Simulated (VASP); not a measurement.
# BaAs2Ru2: cell size and functional, part 2 of 2

Which functional gives which lattice for BaAs2Ru2? The starting structure is a computed structure from the Materials Project. The first relaxation on each setting starts from this cell expanded by 3 % in volume.

VASP 6.6.1.

Results so far: PBEsol 20.87 Å³ an atom; LDA 20.39 Å³ an atom; PBE 21.84 Å³ an atom.

### 5. Relaxation with PBEsol + D3(BJ)

Level of this step: PBEsol with D3(BJ); plane waves and PAW (Ba_sv, Ru_pv, As) (VASP).

D3 with Becke-Johnson damping keeps a finite attraction at short range. This run starts from the cell of an earlier relaxation, which isn't shown; the restart sets up the plane waves anew.

INCAR

```
SYSTEM = BaAs2Ru2
PREC = Accurate
ENCUT = 450
EDIFF = 1E-06
NELM = 100
ISMEAR = 1
SIGMA = 0.15
LREAL = .FALSE.
ALGO = Normal
GGA = PS
IVDW = 12
NBANDS = 30
LASPH = .TRUE.
LORBIT = 11
LWAVE = .FALSE.
LCHARG = .FALSE.
KPAR = 8
IBRION = 2
NSW = 50
ISIF = 3
EDIFFG = -0.006
```

POSCAR

```
BaAs2Ru2
1.0
   -2.0604269975      2.0604269975      5.8829675366
    2.0604269975     -2.0604269975      5.8829675366
    2.0604269975      2.0604269975     -5.8829675366
Ba Ru As
1 2 2
Direct
    0.0000000000      0.0000000000      0.0000000000
    0.2500000000      0.7500000000      0.5000000000
    0.7500000000      0.2500000000      0.5000000000
    0.3544752392      0.3544752392      0.0000000000
    0.6455247608      0.6455247608      0.0000000000
```

KPOINTS

```
Automatic mesh
0
Gamma
10 10 10
0 0 0
```

Potentials, in the order of the species: Ba_sv, Ru_pv and As (PBE family, release 64).

Launch:

```bash
mpirun -np 8 vasp_std
```

Log:

```text
[banner, memory and clock lines left out]
running    8 mpi-ranks, on    1 nodes
[...]
[... a notice as in an earlier step ...]

 [... a notice as in an earlier step ...]

 LDA part: xc-table for (Slater+PW92), standard interpolation
 POSCAR, INCAR and KPOINTS ok, starting setup
[...]
entering main loop
       N       E                     dE             d eps       ncg     rms          rms(c)
DAV:   1     0.390540522163E+03    0.39054E+03   -0.24356E+04  6664   0.138E+03
DAV:   2    -0.171792606232E+02   -0.40772E+03   -0.39048E+03  7040   0.376E+02
DAV:   3    -0.368221916116E+02   -0.19643E+02   -0.19042E+02  8066   0.759E+01
DAV:   4    -0.372394076771E+02   -0.41722E+00   -0.41616E+00  7944   0.951E+00
[...]
DAV:  12    -0.360263818785E+02   -0.58530E-05   -0.36408E-05  7360   0.346E-02    0.158E-02
DAV:  13    -0.360263796834E+02    0.21950E-05   -0.77878E-06  6416   0.196E-02    0.272E-03
DAV:  14    -0.360263794098E+02    0.27361E-06   -0.15639E-06  5046   0.618E-03
   1 F= -.38383707E+02 E0= -.38384276E+02  d E =-.383837E+02
[... from here on, the cycles between the ionic steps are left out ...]
   2 F= -.38383712E+02 E0= -.38384283E+02  d E =-.478098E-05
   3 F= -.38383722E+02 E0= -.38384292E+02  d E =-.143874E-04
   4 F= -.38383721E+02 E0= -.38384291E+02  d E =-.139792E-04
   5 F= -.38383721E+02 E0= -.38384290E+02  d E =-.134834E-04
   6 F= -.38383721E+02 E0= -.38384291E+02  d E =-.135143E-04
   7 F= -.38383721E+02 E0= -.38384291E+02  d E =-.135702E-04
   8 F= -.38383727E+02 E0= -.38384301E+02  d E =-.649950E-05
 trial-energy change:   -0.000006  1 .order   -0.000008   -0.000010   -0.000006
 step:   2.2075(harm=  2.2075)  dis= 0.00110  next Energy=   -38.383733 (dE=-0.117E-04)
 reached required accuracy - stopping structural energy minimisation
```

Elapsed: 2.5 min, on 8 MPI ranks of AMD EPYC 9R45, shared host; peak memory 4.1 GiB; 20 min of CPU time.

Parts of OUTCAR (step 5):

```text
 Edisp (eV)   -2.35867

 Edisp (eV)   -2.35902

  Total      -0.00347    -0.00347    -0.01529     0.00000     0.00000     0.00000
  in kB      -0.05567    -0.05567    -0.24546     0.00000     0.00000     0.00000
  external pressure =       -0.12 kB  Pullay stress =        0.00 kB

 POSITION                                       TOTAL-FORCE (eV/Angst)
 -----------------------------------------------------------------------------------
      2.05995      2.05995      5.88159         0.000000      0.000000      0.000000
      2.05995      0.00000      2.94079         0.000000      0.000000      0.000000
      0.00000      2.05995      2.94079         0.000000      0.000000     -0.000000
      0.00000      0.00000      4.17032        -0.000000     -0.000000      0.004699
      0.00000      0.00000      7.59285        -0.000000     -0.000000     -0.004699
 -----------------------------------------------------------------------------------
    total drift:                               -0.000000     -0.000000      0.000000

  FREE ENERGIE OF THE ION-ELECTRON SYSTEM (eV)
  ---------------------------------------------------
  free  energy   TOTEN  =       -38.3837273701 eV

  energy  without entropy=      -38.3854496098  energy(sigma->0) =      -38.38430145

[... 2 parts as in an earlier step ...]

[... 2 further parts left out ...]
[key lines of the parts left out:]
E-fermi :   7.0787
```

With PBEsol + D3(BJ) the relaxed cell holds 19.966 Å³ an atom, -7.64 % against the starting cell, with a = 4.120 Å and c = 11.763 Å. That is -4.34 % from PBEsol.

### 6. Relaxation with r2SCAN

r2SCAN adds the kinetic-energy density, costs more than a GGA and is run with LASPH. This run starts from the cell of an earlier relaxation, which isn't shown; the restart sets up the plane waves anew.

INCAR, as its differences from that of step 5:

```diff
@@ -9,6 +9,5 @@
 ALGO = Normal
-GGA = PS
-IVDW = 12
+METAGGA = R2SCAN
+LASPH = .TRUE.
 NBANDS = 30
-LASPH = .TRUE.
 LORBIT = 11
```

POSCAR

```
BaAs2Ru2
1.0
   -2.0833249965      2.0833249965      6.2287492101
    2.0833249965     -2.0833249965      6.2287492101
    2.0833249965      2.0833249965     -6.2287492101
Ba Ru As
1 2 2
Direct
    0.0000000000      0.0000000000      0.0000000000
    0.2500000000      0.7500000000      0.5000000000
    0.7500000000      0.2500000000      0.5000000000
    0.3485861546      0.3485861546      0.0000000000
    0.6514138454      0.6514138454      0.0000000000
```

KPOINTS is that of step 5.

Launch:

```bash
mpirun -np 8 vasp_std
```

Log:

```text
[banner, memory and clock lines left out]
running    8 mpi-ranks, on    1 nodes
[...]
[... a notice as in an earlier step ...]

 [... a notice as in an earlier step ...]

 LDA part: xc-table for (None), standard interpolation
 POSCAR, INCAR and KPOINTS ok, starting setup
[...]
entering main loop
       N       E                     dE             d eps       ncg     rms          rms(c)
DAV:   1     0.305242518885E+03    0.30524E+03   -0.24902E+04  6760   0.140E+03
DAV:   2    -0.103983473960E+03   -0.40923E+03   -0.39233E+03  7134   0.380E+02
DAV:   3    -0.124140579294E+03   -0.20157E+02   -0.19556E+02  8190   0.767E+01
DAV:   4    -0.124603098016E+03   -0.46252E+00   -0.46079E+00  8056   0.983E+00
[...]
DAV:  13    -0.110697850362E+03   -0.13481E-04   -0.87746E-05  7224   0.503E-02    0.174E-02
DAV:  14    -0.110697847579E+03    0.27826E-05   -0.18272E-05  7002   0.291E-02    0.434E-03
DAV:  15    -0.110697847309E+03    0.26959E-06   -0.12914E-06  4776   0.568E-03
   1 F= -.11069785E+03 E0= -.11069814E+03  d E =-.110698E+03
[...]
reached required accuracy - stopping structural energy minimisation
```

Elapsed: 3.3 min, on 8 MPI ranks; peak memory 4.2 GiB.

Parts of OUTCAR (step 6):

```text
  Total        0.0178493      0.0178493     -0.0177590      0.0000000      0.0000000      0.0000000
  in kB        0.2644580      0.2644580     -0.2631199      0.0000000      0.0000000      0.0000000
  external PRESSURE =       0.0885987 kB  Pullay stress =       0.0000000 kB

 POSITION                                       TOTAL-FORCE (eV/Angst)
 -----------------------------------------------------------------------------------
      0.00000      0.00000      0.00000        -0.000000     -0.000000      0.000000
      2.08332      0.00000      3.11437        -0.000000     -0.000000      0.000000
      0.00000      2.08332      3.11437        -0.000000     -0.000000     -0.000000
      0.00000      0.00000      4.34251         0.000000      0.000000      0.005322
      0.00000      0.00000      8.11499        -0.000000     -0.000000     -0.005322
 -----------------------------------------------------------------------------------
    total drift:                                0.000000     -0.000000      0.000000

  FREE ENERGIE OF THE ION-ELECTRON SYSTEM (eV)
  ---------------------------------------------------
  free  energy   TOTEN  =      -110.6978473093 eV

  energy  without entropy=     -110.6987177942  energy(sigma->0) =     -110.69813747

[... 2 parts as in an earlier step ...]

[... 2 further parts left out ...]
[key lines of the parts left out:]
E-fermi :   6.4509
```

With r2SCAN the relaxed cell holds 21.627 Å³ an atom, +0.04 % against the starting cell, with a = 4.167 Å and c = 12.457 Å. That is +3.62 % from PBEsol.

### 7. Relaxation with r2SCAN + rVV10

rVV10 adds a nonlocal correlation energy for dispersion. This run starts from the cell of an earlier relaxation, which isn't shown and was stopped at its time limit.

INCAR, as its differences from that of step 6:

```diff
@@ -10,2 +10,6 @@
 METAGGA = R2SCAN
+LUSE_VDW = .TRUE.
+IVDW_NL = 2
+BPARAM = 11.95
+CPARAM = 0.0093
 LASPH = .TRUE.
```

POSCAR

```
BaAs2Ru2
1.0
   -2.0773306808      2.0773306808      6.1868818659
    2.0773306808     -2.0773306808      6.1868818659
    2.0773306808      2.0773306808     -6.1868818659
Ba Ru As
1 2 2
Direct
    0.0000000000      0.0000000000      0.0000000000
    0.2500000000      0.7500000000      0.5000000000
    0.7500000000      0.2500000000      0.5000000000
    0.3496489921      0.3496489921      0.0000000000
    0.6503510079      0.6503510079      0.0000000000
```

KPOINTS is that of step 6.

Launch:

```bash
mpirun -np 8 vasp_std
```

Log:

```text
[banner, memory and clock lines left out]
running    8 mpi-ranks, on    1 nodes
[...]
[... a notice as in an earlier step ...]

|                                                                             |
|               ----> ADVICE to this user running VASP <----                  |
|                                                                             |
|     You have switched on vdW-DFT.                                           |
|     This routine was written and supplied by Jiri Klimes. We recommend      |
|     that you carefully read and cite the following publications:            |
|       J. Klimes, D.R. Bowler, A. Michelides                                 |
|          J. Phys.: Cond Matt. 22 022201 (2010)                              |
|       J. Klimes, D.R. Bowler, A. Michelides                                 |
|          Phys. Rev. B. 83, 195131 (2011)                                    |
|     and references therein.                                                 |
[...]
Total rVV10 correction in eV:      0.9886500    53.5703445
Total rVV10 correction in eV:      0.9886500    53.5703445
Total rVV10 correction in eV:      0.9886500    53.5703445
Total rVV10 correction in eV:      0.9886500    53.5703445
Total rVV10 correction in eV:      0.9886500    53.5703445
Total rVV10 correction in eV:      0.9886537    53.5703445
Total rVV10 correction in eV:      0.9886537    53.5703445
Total rVV10 correction in eV:      0.9886537    53.5703445
Total rVV10 correction in eV:      0.9886537    53.5703445
Total rVV10 correction in eV:      0.9886537    53.5703445
Total rVV10 correction in eV:      0.9886537    53.5703445
Total rVV10 correction in eV:      0.9886537    53.5703445
Total rVV10 correction in eV:      0.9886537    53.5703445
   1 F= -.10970283E+03 E0= -.10970324E+03  d E =-.109703E+03
[... from here on, the cycles between the ionic steps are left out ...]
   2 F= -.10970294E+03 E0= -.10970335E+03  d E =-.108412E-03
   3 F= -.10970299E+03 E0= -.10970341E+03  d E =-.163091E-03
   4 F= -.10970299E+03 E0= -.10970341E+03  d E =-.165005E-03
   5 F= -.10970299E+03 E0= -.10970341E+03  d E =-.164878E-03
   6 F= -.10970299E+03 E0= -.10970341E+03  d E =0.387157E-05
   7 F= -.10970300E+03 E0= -.10970341E+03  d E =-.248420E-05
[...]
reached required accuracy - stopping structural energy minimisation
```

Run time: 16 min. Hardware: 8 MPI ranks; peak memory 7.5 GiB.

OUTCAR, selected parts (step 7):

```text
  Total       -0.0219681     -0.0219681     -0.0220200      0.0000000      0.0000000      0.0000000
  in kB       -0.3297097     -0.3297097     -0.3304891      0.0000000      0.0000000      0.0000000
  external PRESSURE =      -0.3299695 kB  Pullay stress =       0.0000000 kB

 POSITION                                       TOTAL-FORCE (eV/Angst)
 -----------------------------------------------------------------------------------
      0.00000      0.00000     -0.00000         0.000000      0.000000     -0.000000
      2.07948      0.00000      3.08583         0.000000      0.000000     -0.000000
      0.00000      2.07948      3.08583         0.000000      0.000000     -0.000000
      0.00000      0.00000      4.31510        -0.000000     -0.000000      0.003685
      0.00000      0.00000      8.02823        -0.000000     -0.000000     -0.003685
 -----------------------------------------------------------------------------------
    total drift:                                0.000000     -0.000000      0.000000

  FREE ENERGIE OF THE ION-ELECTRON SYSTEM (eV)
  ---------------------------------------------------
  free  energy   TOTEN  =      -109.7029954008 eV

  energy  without entropy=     -109.7042432119  energy(sigma->0) =     -109.70341134

[... 2 parts as in an earlier step ...]

[... 2 further parts left out ...]
[key lines of the parts left out:]
E-fermi :   6.5434
```

With r2SCAN + rVV10 the relaxed cell holds 21.350 Å³ an atom, -1.24 % against the starting cell, with a = 4.159 Å and c = 12.343 Å. That is +2.29 % from PBEsol.

### 8. Comparison

| level | volume (Å³/atom) | against the starting cell (%) | a (Å) | c (Å) | pressure left (GPa) | core minutes |
| --- | --- | --- | --- | --- | --- | --- |
| PBEsol | 20.871 | -3.45 | 4.1487 | 12.1264 | 0.0 | 49.7 |
| LDA | 20.39 | -5.68 | 4.1231 | 11.9946 | -0.02 | 58.0 |
| PBE | 21.844 | 1.04 | 4.1991 | 12.3884 | -0.02 | 37.9 |
| PBEsol + D3(BJ) | 19.966 | -7.64 | 4.1199 | 11.7632 | -0.01 | 67.9 |
| r2SCAN | 21.627 | 0.04 | 4.1666 | 12.4575 | 0.01 | 137.0 |
| r2SCAN + rVV10 | 21.35 | -1.24 | 4.159 | 12.3433 | -0.03 | 334.0 |

Core minutes are wall time times ranks, summed over the relaxations behind a row (those for a bulk modulus apart), on shared hosts.

### 9. Outcome

```yaml
volume_pbesol: 20.87 Å³/atom
volume_lda: 20.39 Å³/atom
volume_pbe: 21.84 Å³/atom
volume_pbesol_d3_bj: 19.97 Å³/atom
volume_r2scan: 21.63 Å³/atom
volume_r2scan_rvv10: 21.35 Å³/atom
```

Across 6 levels the volume of BaAs2Ru2 spans 9.4 %, from 19.97 Å³ an atom (PBEsol + D3(BJ)) to 21.84 Å³ (PBE). Adding D3(BJ) to PBEsol changes the volume by -4.3 %. Adding rVV10 to r2SCAN changes the volume by -1.3 %. All runs keep the symmetry of the start, so they can't find a distortion of lower symmetry. Further runs on this material are not shown.

[Lines on the potential files, build, host, timing and source positions are cut from VASP's logs without a mark.]

[Logs are printed without paths, hosts, clocks, repeated set-up lines and the standing remarks that a program may print on its own settings, such as how far it seeks lower states.]

[Hosts, paths, dates, database ids (printed as entryN), source tags and the programs' standing remarks are cut or masked in the printed files.]
